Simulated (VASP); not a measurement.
Cu3Sn: equation of state with PBE

Crystal: Cu3Sn.

```
CELL_PARAMETERS angstrom
0.00000 3.08303 3.08303
3.08303 0.00000 3.08303
3.08303 3.08303 0.00000
ATOMIC_POSITIONS crystal
Sn 0.00000 0.00000 0.00000
Cu 0.25000 0.25000 0.25000
Cu 0.75000 0.75000 0.75000
Cu 0.50000 0.50000 0.50000
```

The cell comes from a database or a generator and needn't be the stable form of this composition.

```
Program                : VASP 6.6.1
Task                   : equation of state
Functional             : PBE
Potentials or basis    : VASP PAW PBE potentials, release 64 (Sn_d, Cu)
Cutoff                 : 520 eV
k mesh                 : 8 × 8 × 8
Occupations            : fermi-dirac, width 0.05 eV
Spin                   : no spin polarisation
Further INCAR settings : ALGO = Normal; EDIFF = 1e-07; NBANDS = 32
```

- Equilibrium volume: 14.73 Å³/atom
- Bulk modulus: 106 GPa
- Pressure derivative of the bulk modulus: 5.3

Energy against volume, from the lowest point:
| volume (Å³/atom) | energy (meV/atom) |
| --- | --- |
| 13.773 | 23.32 |
| 14.066 | 10.65 |
| 14.359 | 3.07 |
| 14.652 | 0.00 |
| 14.945 | 0.90 |
| 15.238 | 5.31 |
| 15.531 | 12.81 |

All runs of the series together: 11 min on 1 thread of Intel(R) Xeon(R) Platinum 8375C CPU @ 2.90GHz (Ice Lake), with other jobs on the host.
